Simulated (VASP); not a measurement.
Here is a VASP 6.6.1 calculation.

INCAR

```
SYSTEM = Cs3YF6
PREC = Accurate ; ENCUT = 600
EDIFF = 1E-6 ; ISMEAR = 0
SIGMA = 0.02 ; LREAL = .FALSE.
LASPH = .TRUE. ; NELM = 100
ALGO = Fast ; ISIF = 3
LWAVE = .FALSE. ; LCHARG = .FALSE.
GGA = PE ; IBRION = 2
NSW = 70 ; EDIFFG = -0.02
```

Contents of KPOINTS:

```
regular mesh
0
G
  4 4 4
  0 0 0
```

File POSCAR:

```
Cs3YF6
1.0
    0.0000000000      4.9555950000      4.9555950000
    4.9555950000      0.0000000000      4.9555950000
    4.9555950000      4.9555950000      0.0000000000
Cs Y F
3 1 6
Direct
    0.7500000000      0.7500000000      0.7500000000
    0.2500000000      0.2500000000      0.2500000000
    0.5000000000      0.5000000000      0.5000000000
    0.0000000000      0.0000000000      0.0000000000
    0.7817640000      0.2182360000      0.2182360000
    0.2182360000      0.2182360000      0.7817640000
    0.2182360000      0.7817640000      0.7817640000
    0.2182360000      0.7817640000      0.2182360000
    0.7817640000      0.2182360000      0.7817640000
    0.7817640000      0.7817640000      0.2182360000
```

Potentials or basis: VASP PAW PBE potentials, release 64 (Cs_sv, Y_sv, F).

Launch:

```bash
$ cat potpaw_PBE.64/Cs_sv/POTCAR potpaw_PBE.64/Y_sv/POTCAR potpaw_PBE.64/F/POTCAR > POTCAR
$ mpirun -np 1 vasp_std > vasp.out
```

What does it give for the relaxed volume?

25.42 Å³/atom.

What does it give for the space group after relaxing (to 0.05 Å)?

Fm-3m (No. 225).

Estimate the relaxed cell.

a = 7.110 Å, b = 7.110 Å, c = 7.110 Å, α = 60.00°, β = 60.00°, γ = 60.00°.

Forces in eV/Å, atoms in the order of the input:
```
Cs   0.000  0.000  0.000
Cs   0.000  0.000  0.000
Cs   0.000  0.000  0.000
Y    0.000  0.000  0.000
F   -0.003  0.000  0.000
F    0.000  0.000 -0.003
F    0.003  0.000  0.000
F    0.000 -0.003  0.000
F    0.000  0.003  0.000
F    0.000  0.000  0.003
```

The PBE cell relaxation behind this (10 atoms in its input) took 6.3 min on one MPI rank of Intel Xeon 6975P-C (Granite Rapids). The host was shared, so the time is rough.
